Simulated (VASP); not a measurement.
# Be5Au (F-43m) in VASP: notebook, part 2 of 2

VASP 6.6.1. Earlier steps stand in the parts before.

## (4) Relaxation of cell and atoms, r2SCAN, target pressure 40 GPa, at which the enthalpy is minimised

This run uses another cell than the first one, of 7.80 Å³/atom.

POSCAR reads:

```
Be5Au
1.0
    0.0000000000      2.8603398761      2.8603398761
    2.8603398761      0.0000000000      2.8603398761
    2.8603398761      2.8603398761      0.0000000000
Be Au
5 1
Direct
    0.3754680879      0.8735957363      0.3754680879
    0.3754680879      0.3754680879      0.8735957363
    0.3754680879      0.3754680879      0.3754680879
    0.8735957363      0.3754680879      0.3754680879
    0.7500000000      0.7500000000      0.7500000000
    0.0000000000      0.0000000000      0.0000000000
```

INCAR.step1 reads:

```
PREC = Accurate
ENCUT = 600
ISMEAR = 0
SIGMA = 0.1
LREAL = F
LASPH = T
NELM = 60
GGA = PE
ALGO = Normal
EDIFF = 1E-4
LWAVE = T
LCHARG = F
```

INCAR.step2 reads:

```
PREC = Accurate
ENCUT = 600
EDIFF = 1E-6
ISMEAR = 0
SIGMA = 0.1
LREAL = F
LASPH = T
NELM = 60
ALGO = Normal
ISIF = 3
LWAVE = F
LCHARG = F
METAGGA = R2SCAN
LMIXTAU = T
IBRION = 2
NSW = 70
EDIFFG = -0.008
PSTRESS = 400.0
ISTART = 1
```

KPOINTS reads:

```
regular mesh
0
Gamma
  12 12 12
```

Potentials or basis: VASP PAW PBE potentials, release 64 (Be, Au).

Started as:

```sh
> cat potpaw_PBE.64/Be/POTCAR potpaw_PBE.64/Au/POTCAR > POTCAR
> cp INCAR.step1 INCAR
> mpirun -np 1 vasp_std > vasp.out
> cp INCAR.step2 INCAR
> mpirun -np 1 vasp_std > vasp.out
```

OUTCAR:

```text
PREC = Accurate
   ENCUT = 600
   EDIFF = 1E-6
   ISMEAR = 0
   LREAL = F
   LASPH = T
   NELM = 60
   ISIF = 3
   METAGGA = R2SCAN
   IBRION = 2
   NSW = 70
   EDIFFG = -0.008
   PSTRESS = 400.0
   ISTART = 1

 ion  position               nearest neighbor table
   1  0.375  0.874  0.375-   2 2.01   3 2.01   4 2.01   2 2.03   3 2.03   4 2.03   5 2.37   5 2.37
                             5 2.37   6 2.37   6 2.37   6 2.37
   2  0.375  0.375  0.874-   1 2.01   3 2.01   4 2.01   3 2.03   1 2.03   4 2.03   5 2.37   5 2.37
                             5 2.37   6 2.37   6 2.37   6 2.37
   3  0.375  0.375  0.375-   1 2.01   2 2.01   4 2.01   2 2.03   1 2.03   4 2.03   5 2.37   5 2.37
                             5 2.37   6 2.37   6 2.37   6 2.37
   4  0.874  0.375  0.375-   1 2.01   2 2.01   3 2.01   3 2.03   2 2.03   1 2.03   5 2.37   5 2.37
                             5 2.37   6 2.37   6 2.37   6 2.37
   5  0.750  0.750  0.750-   1 2.37   2 2.37   4 2.37   3 2.37   3 2.37   3 2.37   1 2.37   1 2.37
                             4 2.37   2 2.37   2 2.37   4 2.37   6 2.48   6 2.48   6 2.48   6 2.48
   6  0.000  0.000  0.000-   1 2.37   4 2.37   2 2.37   4 2.37   1 2.37   2 2.37   3 2.37   3 2.37
                             3 2.37   1 2.37   2 2.37   4 2.37   5 2.48   5 2.48   5 2.48   5 2.48

  LATTYP: Found a face centered cubic cell.
 ALAT       =     5.7206797522

  Lattice vectors:

 A1 = (   0.0000000000,   2.8603398761,   2.8603398761)
 A2 = (   2.8603398761,   0.0000000000,   2.8603398761)
 A3 = (   2.8603398761,   2.8603398761,   0.0000000000)

Analysis of symmetry for initial positions (statically):
=====================================================================
 Subroutine PRICEL returns:
 Original cell was already a primitive cell.

 Routine SETGRP: Setting up the symmetry group for a
 face centered cubic supercell.

 Subroutine GETGRP returns: Found 24 space group operations
 (whereof 24 operations were pure point group operations)
 out of a pool of 48 trial point group operations.

The static configuration has the point symmetry T_d .

Analysis of symmetry for dynamics (positions and initial velocities):
=====================================================================
 Subroutine PRICEL returns:
[... 162 lines left out ...]
  ext. energy  EPLUGINS =         0.00000000
  ---------------------------------------------------
  free energy    TOTEN  =       -71.78415995 eV

  energy without entropy =      -71.77979530  energy(sigma->0) =      -71.78197763

------------------------ aborting loop because EDIFF is reached ----------------------------------------

  FORCE on cell =-STRESS in cart. coord.  units (eV):
  Direction    XX          YY          ZZ          XY          YZ          ZX
  --------------------------------------------------------------------------------------
  -------------------------------------------------------------------------------------
  Total       11.8601360     11.8601360     11.8601360      0.0000000      0.0000000     -0.0000000
  in kB      405.9918655    405.9918655    405.9918655      0.0000000      0.0000000     -0.0000000
  external PRESSURE =       5.9918655 kB  Pullay stress =     400.0000000 kB
[... 71 lines left out ...]
--------------------------------------- Ionic step        3  -------------------------------------------

 number of electron      21.0000001 magnetization

 Free energy of the ion-electron system (eV)
  ---------------------------------------------------
  ext. energy  EPLUGINS =         0.00000000
  ---------------------------------------------------
  free energy    TOTEN  =       -71.80919479 eV

  energy without entropy =      -71.80484890  energy(sigma->0) =      -71.80702185

 E-fermi :  10.9847     XC(G=0): -12.9792

 val. band max:       10.9709719536   @ k =   0.5000   0.2500   0.0833
 cond. band min:      11.0675404119   @ k =   0.4167   0.1667   0.0000
 fundamental gap:      0.0965684583
 Fermi energy:        10.9847410048

 k-point     1 :       0.0000    0.0000    0.0000
  band No.  band energies     occupation
      1      -3.1779      2.00000
      2       1.7620      2.00000
      3       1.7620      2.00000
      4       1.7620      2.00000
      5       2.4218      2.00000
      6       2.4218      2.00000
      7       5.5884      2.00000
      8       9.2111      2.00000
      9       9.2111      2.00000
     10       9.2111      2.00000
     11      13.1517      0.00000
     12      13.1517      0.00000
     13      13.1517      0.00000
     14      13.2919      0.00000
[... 377 lines left out ...]
      1      -0.6554      2.00000
      2       0.6093      2.00000
      3       1.6280      2.00000
      4       2.0479      2.00000
      5       2.9362      2.00000
      6       3.0064      2.00000
      7       3.4158      2.00000
      8       6.1076      2.00000
      9       6.8993      2.00000
     10       7.2507      2.00000
     11      12.2860      0.00000
     12      12.5300      0.00000
     13      14.2985      0.00000
     14      15.3119      0.00000

 [... further k-points ...]

------------------------ aborting loop because EDIFF is reached ----------------------------------------

  FORCE on cell =-STRESS in cart. coord.  units (eV):
  Direction    XX          YY          ZZ          XY          YZ          ZX
  --------------------------------------------------------------------------------------
  -------------------------------------------------------------------------------------
  Total       11.7004181     11.7004181     11.7004181      0.0000000      0.0000000     -0.0000000
  in kB      399.6801684    399.6801684    399.6801684      0.0000000      0.0000000     -0.0000000
  external PRESSURE =      -0.3198316 kB  Pullay stress =     400.0000000 kB
[... 25 lines left out ...]
  energy  without entropy=      -71.8048489025  energy(sigma->0) =      -71.80702185

  enthalpy is  TOTEN    =       -60.0994138076 eV   P V=       11.7097809809

 reached required accuracy - stopping structural energy minimisation
```

OUTCAR.step1:

```text
PREC = Accurate
   ENCUT = 600
   ISMEAR = 0
   LREAL = F
[... 650 lines left out ...]
      2.14793      2.14793      2.14793         0.044445      0.044445      0.044445
      2.14793      3.57275      3.57275         0.044445     -0.044445     -0.044445
      4.29051      4.29051      4.29051        -0.000000     -0.000000     -0.000000
      0.00000      0.00000      0.00000        -0.000000     -0.000000     -0.000000
 -----------------------------------------------------------------------------------
    total drift:                               -0.000000     -0.000000      0.000000

  FREE ENERGIE OF THE ION-ELECTRON SYSTEM (eV)
  ---------------------------------------------------
  free  energy   TOTEN  =       -21.4819020433 eV

  energy  without entropy=      -21.4772437749  energy(sigma->0) =      -21.47957291
```

Run time: 3 min. Hardware: 1 thread of Intel Xeon Platinum 8559C (Emerald Rapids), shared host; peak memory 0.23 GiB.

Results:

```
Free energy                                                : -71.8092 eV
Relaxed volume                                             : 7.82 Å³/atom
Relaxed cell                                               : a = 4.048 Å, b = 4.048 Å, c = 4.048 Å, α = 60.00°, β = 60.00°, γ = 60.00°
Space group after relaxing (to 0.1 Å)                      : F-43m (No. 216)
Energy change on relaxing (the run minimises the enthalpy) : -4.2 meV/atom
Ionic steps                                                : 3
Pressure after relaxing                                    : 40.0 GPa
Largest force after relaxing                               : 0.007 eV/Å
Band gap on the k mesh                                     : zero (an odd number of electrons rules out a gap without spin polarisation)
```

Forces in eV/Å, atoms in the order of the input:
```
Be  -0.004  0.004 -0.004
Be  -0.004 -0.004  0.004
Be   0.004  0.004  0.004
Be   0.004 -0.004 -0.004
Be   0.000  0.000  0.000
Au   0.000  0.000  0.000
```

Step by step:
```tsv
step	energy change (eV)	largest force (eV/Å)	pressure (GPa)	volume (Å³)
1	0.0000	0.0594	40.60	46.80
2	-0.0494	0.0455	39.36	47.00
3	-0.0250	0.0067	39.97	46.90
```

Final structure:
```yaml
crystal:
  lattice:
    - [0.00000, 2.86235, 2.86235]
    - [2.86235, 0.00000, 2.86235]
    - [2.86235, 2.86235, 0.00000]
  atoms:
    - { symbol: Be, position: [0.37561, 0.87316, 0.37561] }
    - { symbol: Be, position: [0.37561, 0.37561, 0.87316] }
    - { symbol: Be, position: [0.37561, 0.37561, 0.37561] }
    - { symbol: Be, position: [0.87316, 0.37561, 0.37561] }
    - { symbol: Be, position: [0.75000, 0.75000, 0.75000] }
    - { symbol: Au, position: [0.00000, 0.00000, 0.00000] }
```

Levels at points of the mesh, in eV from the Fermi level:
| k point | band 7 | band 8 | band 9 | band 10 | band 11 | band 12 | band 13 | band 14 |
| --- | --- | --- | --- | --- | --- | --- | --- | --- |
| (0.00, 0.00, 0.00) | -5.40 | -1.77 | -1.77 | -1.77 | 2.17 | 2.17 | 2.17 | 2.31 |
| (0.50, 0.00, 0.00) | -7.79 | -4.61 | -3.44 | -3.44 | 1.22 | 1.22 | 2.61 | 5.01 |
| (0.50, 0.50, 0.00) | -7.68 | -6.06 | -6.06 | -4.00 | -1.56 | 4.69 | 5.91 | 5.91 |

Caveat: the cell is relaxed towards a set pressure, so the run minimises the enthalpy, not the energy; the PAW data sets were made with another functional, which shifts forces and pressure a little; spin-orbit coupling is left out, which moves the levels of the heavy elements.

## (5) Relaxation of the atoms, r2SCAN (equal strain along all axes, cell held: -2.0 %)

POSCAR reads:

```
Be5Au
1.0
    0.0000000000      2.9877978452      2.9877978452
    2.9877978452      0.0000000000      2.9877978452
    2.9877978452      2.9877978452      0.0000000000
Be Au
5 1
Direct
    0.3752773535      0.8741679394      0.3752773535
    0.3752773535      0.3752773535      0.8741679394
    0.3752773535      0.3752773535      0.3752773535
    0.8741679394      0.3752773535      0.3752773535
    0.7500000000      0.7500000000      0.7500000000
    0.0000000000      0.0000000000      0.0000000000
```

INCAR.step1 reads:

```
ALGO = Normal ; EDIFF = 1E-4
ENCUT = 520 ; GGA = PE
ISMEAR = 0 ; LASPH = T
LCHARG = F ; LREAL = F
LWAVE = T ; NELM = 80
PREC = Accurate ; SIGMA = 0.1
```

INCAR.step2 reads:

```
ALGO = Normal ; EDIFF = 1E-7
EDIFFG = -0.008 ; ENCUT = 520
IBRION = 2 ; ISIF = 2
ISMEAR = 0 ; ISTART = 1
LASPH = T ; LCHARG = F
LMIXTAU = T ; LREAL = F
LWAVE = F ; METAGGA = R2SCAN
NELM = 80 ; NSW = 60
PREC = Accurate ; SIGMA = 0.1
```

KPOINTS reads:

```
k-points
0
Gamma
  10 10 10
```

Started as:

```sh
> cat potpaw_PBE.64/Be/POTCAR potpaw_PBE.64/Au/POTCAR > POTCAR
> cp INCAR.step1 INCAR
> mpirun -np 1 vasp_std > vasp.out
> cp INCAR.step2 INCAR
> mpirun -np 1 vasp_std > vasp.out
```

Wall time 3.2 min (1 thread of Intel Xeon (Emerald Rapids), shared host); peak memory 0.21 GiB.

The run converged. Its results:

| Quantity | Value |
| --- | --- |
| Free energy | -72.7503 eV |
| Energy gained by relaxing | 0.0 meV/atom |
| Ionic steps | 3 |
| Pressure after relaxing | 10.0 GPa |
| Band gap on the k mesh | zero (an odd number of electrons rules out a gap without spin polarisation) |

Final structure:
```
Be Au
1.0
     0.00000    2.98780    2.98780
     2.98780    0.00000    2.98780
     2.98780    2.98780    0.00000
Be Au
5 1
Direct
  0.37540 0.87380 0.37540
  0.37540 0.37540 0.87380
  0.37540 0.37540 0.37540
  0.87380 0.37540 0.37540
  0.75000 0.75000 0.75000
  0.00000 0.00000 0.00000
```

Levels at points of the mesh, in eV from the Fermi level:
```tsv
k point	band 7	band 8	band 9	band 10	band 11	band 12	band 13	band 14
(0.00, 0.00, 0.00)	-4.87	-1.64	-1.64	-1.64	1.75	1.90	1.90	1.90
(0.50, 0.00, 0.00)	-7.14	-4.25	-3.07	-3.07	0.89	0.89	2.03	4.59
(0.50, 0.50, 0.00)	-7.04	-5.52	-5.52	-3.87	-1.73	4.61	5.57	5.57
```

Caveat: the cell differs from its parent crystal (equal strain along all axes, cell held: -2.0 %); the PAW data sets were made with another functional, which shifts forces and pressure a little; spin-orbit coupling is left out, which moves the levels of the heavy elements.

## (6) Summary

```tsv
task	cell	k mesh	cutoff (eV)	gap on the mesh (eV)	pressure (GPa)
relaxation of cell and atoms	relaxed from a = 4.311 Å, angles 60.0°, 6 atoms, atomic positions A	10 × 10 × 10	600	none	0.0
relaxation of cell and atoms	relaxed to -2 GPa from a = 4.339 Å, angles 60.0°, 6 atoms, atomic positions B	10 × 10 × 10	600	none	-1.9
relaxation of cell and atoms	relaxed to 40 GPa from a = 4.045 Å, angles 60.0°, 6 atoms, atomic positions C	12 × 12 × 12	600	none	40.0
relaxation of the atoms	atoms relaxed from a = 4.225 Å, angles 60.0°, 6 atoms, atomic positions B	10 × 10 × 10	520	none	10.0
```

Alike in all rows: level r2SCAN; potentials or basis VASP PAW PBE potentials, release 64 (Be, Au); no spin polarisation; smearing gaussian 0.1 eV.

Caveats: the PAW data sets were made with another functional, which shifts forces and pressure a little; spin-orbit coupling is left out, which moves the levels of the heavy elements; the cell is relaxed towards a set pressure, so the run minimises the enthalpy, not the energy (at least some runs).

Absolute energies hang on the potentials; compare differences alone.

The gap in the log of VASP goes by the Fermi energy; the results here count the filled bands.